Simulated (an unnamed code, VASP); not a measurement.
# Cross-check of BaTiO3 between VASP and the unnamed code, part 2 of 2

One calculation is typed for both programs; each brings its own data sets. How far apart do they land? The cell is taken from a series of runs on this material, whose earlier steps may have relaxed, scaled, displaced or heated it; both programs get it as it stands.

VASP 6.6.1 and the unnamed code.

So far: Set-up; VASP: relaxation of cell and atoms, r2SCAN with rVV10.

## Step 3: unnamed code: relaxation of cell and atoms, r2SCAN with rVV10

Level of this step: the unnamed code beside VASP: Kohn-Sham DFT, plane waves, r2SCAN with rVV10 (unnamed code).

The unnamed code runs on its default PAW (the set named soft_2) files.

The same cell, functional, mesh and smearing now go to the unnamed code, which takes its cutoff from its data sets.

Contents of input.yaml:

```yaml
crystal:
  lattice:
    - [3.99048, 0.0, 0.0]
    - [0.0, 3.99048, 0.0]
    - [0.0, 0.0, 4.02303]
  atoms:
    - { symbol: Ba, position: [0.0, 0.0, 0.0] }
    - { symbol: Ti, position: [0.5, 0.5, 0.522] }
    - { symbol: O, position: [0.5, 0.5, 0.979] }
    - { symbol: O, position: [0.5, 0.0, 0.488] }
    - { symbol: O, position: [0.0, 0.5, 0.488] }
kpoints:
  mp_grid: { grid: [6, 6, 6] }
hamiltonian:
  xc: r2scan
  dispersion: rvv10
scf:
  occupations: { method: gaussian, width: 0.02 }
output:
  forces: true
  stress: true
  eigenvalues: true
relax:
  adjacent_minimum: "off"
  f_tol: 0.005
  max_steps: 60
  cell: { stress_tol: 0.03 }
```

Launch:

```console
$ dft run input.yaml --threads 8 --pin off --max-ram 16384MiB --backend cpu --events-out ev --progress --plain --runs-dir out
```

Numbers of over 12 decimals in the logs are rounded to 6 here.

What it wrote:

```text
Engine: dft, x86_64-unknown-linux-gnu
Pseudopotentials: kind: paw
Pseudopotential: Ba, paw, valence charge 10, recommended cutoff 500 eV (meta_gga), Ba.paw
Pseudopotential: Ti, paw, valence charge 12, recommended cutoff 500 eV (meta_gga), Ti.paw
Pseudopotential: O, paw, valence charge 6, recommended cutoff 500 eV (meta_gga), O.paw
Functional definition: r2SCAN+rVV10
  parameter k0 = 0.174
  parameter k1 = 0.065
  parameter a1 = 4.9479
  exchange = r2scan_x(k0 = k0, k1 = k1, a1 = a1)
  correlation = r2scan_c + rvv10(11.95, 0.0093)
Crystal: 5 atoms, lattice volume = 64.062 Å³
Basis set: ecut = 500 eV, 1615 PW (Γ), exchange–correlation on 144×144×144 points (64 copies of the dense FFT grid, shifted against one another)
Bands: 25, of which v1, the nominal top of the filled ones, is band 20 counted from 1 (19 counted from 0)
Symmetry: 8 space group operations
Space group: P4mm (ITA 99), of the structure as read, at distance tolerance 4.0e-5 Å
k-points: 40 of 216 (time reversal used)
Non-local potential: Ba, projectors of the file, l = 0: 3, l = 1: 2, l = 2: 2, l = 3: 2
Non-local potential: Ti, projectors of the file, l = 0: 3, l = 1: 2, l = 2: 3, l = 3: 1
Non-local potential: O, projectors of the file, l = 0: 2, l = 1: 2, l = 2: 1
PAW form: soft (Blöchl's): semilocal exchange-correlation on the pseudo side does not see the compensation charge
rVV10 density: all electrons in the spheres
PAW frozen core: Ba, regenerated for the run's functional (the file was generated under x = pbe(κ = 0.804, μ = 0.219515), c = pbe(β = 0.066725))
PAW frozen core: Ti, regenerated for the run's functional (the file was generated under x = pbe(κ = 0.804, μ = 0.219515), c = pbe(β = 0.066725))
PAW frozen core: O, regenerated for the run's functional (the file was generated under x = pbe(κ = 0.804, μ = 0.219515), c = pbe(β = 0.066725))
PAW one-centre angular grid: Ba, 302 points (default); XC on 160 Gauss nodes
PAW one-centre angular grid: Ti, 590 points (default); XC on 160 Gauss nodes
PAW one-centre angular grid: O, 302 points (default); XC on 160 Gauss nodes
Initial density: superposition of atomic densities (neutral atoms: chi_scale 0, normalization atom), corrected by the library's trained network
Initial wavefunctions: pseudopotential atomic-orbital guess
Functional: x = r2scan, c = r2scan + rvv10(b = 11.95, C = 0.0093); τ floored in thin density (d = 2e-4 eV/Å³)
SCF iter   1: F=—  HF=-10180.143727 eV  |F-HF|=—  |Δ(HF+E_count)|=         —  Δρ=2.01e-2  dr2=3.30e-1  dr2_τ=2.32e-1  ethr=1.77e-3  ⟨swp⟩=6.3  Hψ=5092  notcnv=0
preconditioner: auto → Resta (q_TF=auto, 2.522 Å⁻¹)  ε∞=5.0  [insulator: Δε(μ)=2.701 eV  Ē_g=13.090 eV  σ=0.020 eV  W_gap=1.00  n_scr=18 (ndim 8)  ℏωp=26.2 eV  f_vac=0.000  D(μ)=0.00/eV (n_scr^D=0)  ε∞_Penn≈5.0]
SCF iter   2: F=—  HF=-10180.252792 eV  |F-HF|=—  |Δ(HF+E_count)|=   1.09e-1  Δρ=1.03e-2  dr2=3.94e-2  dr2_τ=1.69e-2  ethr=8.25e-4  ⟨swp⟩=3.1  Hψ=2293  notcnv=0  defer=40
SCF iter   3: F=—  HF=-10180.247333 eV  |F-HF|=—  |Δ(HF+E_count)|=   5.46e-3  Δρ=3.42e-3  dr2=5.31e-3  dr2_τ=3.98e-4  ethr=9.86e-5  ⟨swp⟩=2.1  Hψ=1491  notcnv=0  defer=40
SCF iter   4: F=—  HF=-10180.246337 eV  |F-HF|=—  |Δ(HF+E_count)|=   9.96e-4  Δρ=1.40e-3  dr2=7.51e-4  dr2_τ=1.51e-4  ethr=1.33e-5  ⟨swp⟩=2.0  Hψ=1760  notcnv=0  defer=40
SCF iter   5: F=—  HF=-10180.246233 eV  |F-HF|=—  |Δ(HF+E_count)|=   1.04e-4  Δρ=2.69e-4  dr2=3.10e-5  dr2_τ=4.23e-6  ethr=1.88e-6  ⟨swp⟩=2.3  Hψ=1493  notcnv=0  defer=40
SCF iter   6: F=—  HF=-10180.246239 eV  |F-HF|=—  |Δ(HF+E_count)|=   5.63e-6  Δρ=1.56e-4  dr2=1.33e-5  dr2_τ=1.92e-6  ethr=7.76e-8  ⟨swp⟩=2.0  Hψ=1589  notcnv=0  defer=40
SCF iter   7: F=—  HF=-10180.246237 eV  |F-HF|=—  |Δ(HF+E_count)|=   2.04e-6  Δρ=3.77e-5  dr2=8.92e-7  dr2_τ=6.38e-8  ethr=3.33e-8  ⟨swp⟩=2.0  Hψ=1467  notcnv=0  defer=40
SCF iter   8: F=—  HF=-10180.246237 eV  |F-HF|=—  |Δ(HF+E_count)|=   9.28e-8  Δρ=1.72e-5  dr2=2.13e-7  dr2_τ=1.32e-8  ethr=2.23e-9  ⟨swp⟩=2.1  Hψ=1556  notcnv=0  defer=40
SCF iter   9: F=-10180.246237 eV  HF=-10180.246237 eV  |F-HF|=1.02e-8  |Δ(HF+E_count)|=   3.11e-8  Δρ=4.16e-6  dr2=1.18e-8  dr2_τ=1.80e-10  ethr=2.50e-10  ⟨swp⟩=9.2  Hψ=4397  notcnv=0
SCF 1 converged in 9 iterations: F = -10180.246237 eV  dr2 = 1.18e-8
  greatest PAW one-centre occupation: 0.999 electrons in one spin orbital (limit 2), on the Ti atom at site 1 (counted from 0), in its partial waves of l = 0
relax step   1: F+E_penalty+E_count = -10180.24623682 eV  Δ(F+E_penalty+E_count) = +0.000e0 eV  max|allowed force component| = 1.812e-1 eV/Å  Δτ_max = 0.0000 Å  P = -0.754 GPa  Ω = 64.062 Å³  (9 SCF iters, dr2 threshold 1.00e-7 eV, accepted)
[...]
relax step   6: F+E_penalty+E_count = -10180.25314262 eV  Δ(F+E_penalty+E_count) = -2.721e-5 eV  max|allowed force component| = 5.103e-2 eV/Å  Δτ_max = 0.0112 Å  P = +0.289 GPa  Ω = 63.952 Å³  energy of the carried Pulay correction = +4.521e-5 eV  (7 SCF iters, dr2 threshold 1.53e-7 eV, accepted)
[...]
relax step   7: F+E_penalty+E_count = -10180.25334172 eV  Δ(F+E_penalty+E_count) = -1.991e-4 eV  max|allowed force component| = 3.588e-3 eV/Å  Δτ_max = 0.0041 Å  P = +0.009 GPa  Ω = 63.984 Å³  energy of the carried Pulay correction = +3.219e-5 eV  (5 SCF iters, dr2 threshold 2.98e-7 eV, accepted)
[...]
relax step   8: F+E_penalty+E_count = -10180.25334297 eV  Δ(F+E_penalty+E_count) = -1.252e-6 eV  max|allowed force component| = 3.420e-3 eV/Å  Δτ_max = 0.0000 Å  P = +0.009 GPa  Ω = 63.984 Å³  stress off target by 1.17e-2 GPa  SCF on the basis re-selected at this cell (its energy is not comparable with the rows above)  (7 SCF iters)
basis re-selected at this cell: Δ(F+E_penalty+E_count) = -1.252e-6 eV, ΔP = +0.001 GPa vs the last step (what re-selecting the basis moved, of the pressure what is left beyond the Pulay correction that the steps carried, after the strain that the cell walked since its last selection, with what the two solves' SCF thresholds leave and, on support functions, any second-order correction that the steps lacked; it is no m [...]
SCF converged after 7 iterations
Free energy (F): -10180.253343 eV
Harris-Foulkes:  -10180.253343 eV  (|F-HF|=3.64e-12)
Internal energy: -10180.253343 eV  (E = F + TS)
E sigma→0 (E₀):  -10180.253343 eV
Fermi energy:    11.246057 eV
--- Per-component energies (eV) ---
  E_band       = -172.485186
  E_kinetic    = 974.428770
  E_local      = -2104.977689  (includes V_loc(G=0)·N_el)
  E_nonlocal   = 199.507468
  E_hartree    = 823.381770
  E_xc         = -471.924878
  E_vxc        = -603.881954  (∫ρ·V_xc dr)
  E_paw        = -6785.097183  (= ΣΔE_a)
  E_vpaw       = -321.086727  (= ΣTr[D̂ρ^β])
  E_aug_tail   = 0.002326  (compensation charges beyond the density's cutoff)
  E_vtau       = 36.759087  (kinetic-family band-sum trace: ∫τ·v_τ [+ j·A + Jᵃ·Aᵃ] dr)
  E_ewald      = -2815.295062
  E_core_change = -0.278864  (= ΣΔE_core)
  E_smearing   = -0.000000  (= −TS)
  E_closure    = 0.000000  (closes the sum)
  Σ components = -10180.253343   (vs F -10180.253343, Δ=0.00e0)
--- Forces (eV/Å), atoms counted from 1 ---
  atom   1  Ba     0.00000000    -0.00000000     0.00044566
  atom   2  Ti     0.00000000    -0.00000000    -0.00120865
  atom   3  O     -0.00000000    -0.00000000     0.00343089
  atom   4  O      0.00000000     0.00000000    -0.00130782
  atom   5  O      0.00000000     0.00000000    -0.00130782
  max |Σ_I F_I| component: 5.23e-5 eV/Å
--- Stress (GPa, compression-positive) ---
        0.008195      -0.000000      -0.000000
       -0.000000       0.008195      -0.000000
       -0.000000      -0.000000       0.011726
  P = ⅓ Tr σ = 0.0094 GPa (0.094 kbar)
--- Band table (eV; the first three rows and the last of 40) ---
  k-point 0: bands = [... 16 lower, 8.8224, 9.5931, 9.7271, 9.7271, 12.3626, 12.7468, 12.7468, 14.6164, ... 1 higher]
  k-point 1: bands = [... 16 lower, 8.6287, 9.1275, 9.6466, 9.6466, 12.3906, 13.1044, 13.1044, 14.6139, ... 1 higher]
  k-point 2: bands = [... 16 lower, 8.2860, 8.4329, 9.4868, 9.4868, 12.4480, 13.7683, 13.7683, 14.6130, ... 1 higher]
  k-point 39: bands = [... 16 lower, 7.6420, 9.8725, 9.8725, 10.1295, 14.7236, 14.7236, 14.7800, 17.2098, ... 1 higher]
--- Relaxed structure (7 steps of the walk, 6 accepted, 1 SCFs on fresh bases) ---
  F+E_penalty+E_count = -10180.25334297 eV   max|allowed force component| = 3.420e-3 eV/Å   (the final SCF, on the basis selected at the relaxed cell)
  cell:  # Å, volume = 63.9837 Å³
    - [3.967012, 0, 6.2818259184841534e-18]
    - [0, 3.967012, 0]
    - [6.333066228834454e-18, 0, 4.065766]
  atoms:
    - { symbol: Ba, position: [1.0999242473064968e-18, 0, 0.00561547] }
    - { symbol: Ti, position: [0.500000, 0.500000, 0.522490] }
    - { symbol: O, position: [0.500000, 0.500000, 0.974139] }
    - { symbol: O, position: [0.500000, 0, 0.487377] }
    - { symbol: O, position: [-1.2195790007539339e-19, 0.500000, 0.487377] }
```

Wall time 29 s (8 threads of Intel Xeon at 2.60GHz (Ice Lake), shared host); peak memory 0.72 GiB.

In the SCF lines HF is the Harris–Foulkes energy and dr2 the Hartree energy of the density residual, in eV; the loop may stop once dr2 is under the threshold and the program's other checks hold. Hψ counts applications of the Hamiltonian.

## Step 4: Side by side

Known differences besides the potentials themselves: VASP keeps PBE cores, the unnamed code makes them for the functional; the cutoff is 500 eV in the unnamed code and 660 eV in VASP; the unnamed code adds a Pulay correction to the stress that steers its cell, VASP none; in our runs with r2SCAN, forces from VASP's data set Ti_sv part from the unnamed code's all-electron ones, so neither program is the reference here. Total energies have different zeros and are not compared.

The two programs side by side:

```csv
quantity,unnamed code,VASP,difference
volume (Å³),63.98,64.60,-0.96 %
"edge a after relaxation, in the typed setting (Å)",3.967,3.983,-0.40 %
"edge c after relaxation, in the typed setting (Å)",4.066,4.072,-0.16 %
```

## Step 5: Outcome

```yaml
difference_in_volume_relaxation_of_cell_and_atoms_r2scan_with_rvv10: -0.96 %
```

In words: The difference in volume is -0.96 % (relaxation of cell and atoms, r2SCAN with rVV10), within the 1.2 % picked in this series as the mark of a large difference, as far as the stopping tolerances let one tell. How closely two codes agree says nothing of how well the functional describes the real material.

[Lines on the potential files, build, host, timing and source positions are cut from VASP's logs without a mark.]

[Logs are printed without paths, hosts, clocks, repeated set-up lines and the standing remarks that a program may print on its own settings, such as how far it seeks lower states.]

[Hosts, paths, dates, database ids (printed as entryN), source tags and the programs' standing remarks are cut or masked in the printed files.]

[VASP runs that did not converge can be left out without a line of their own.]
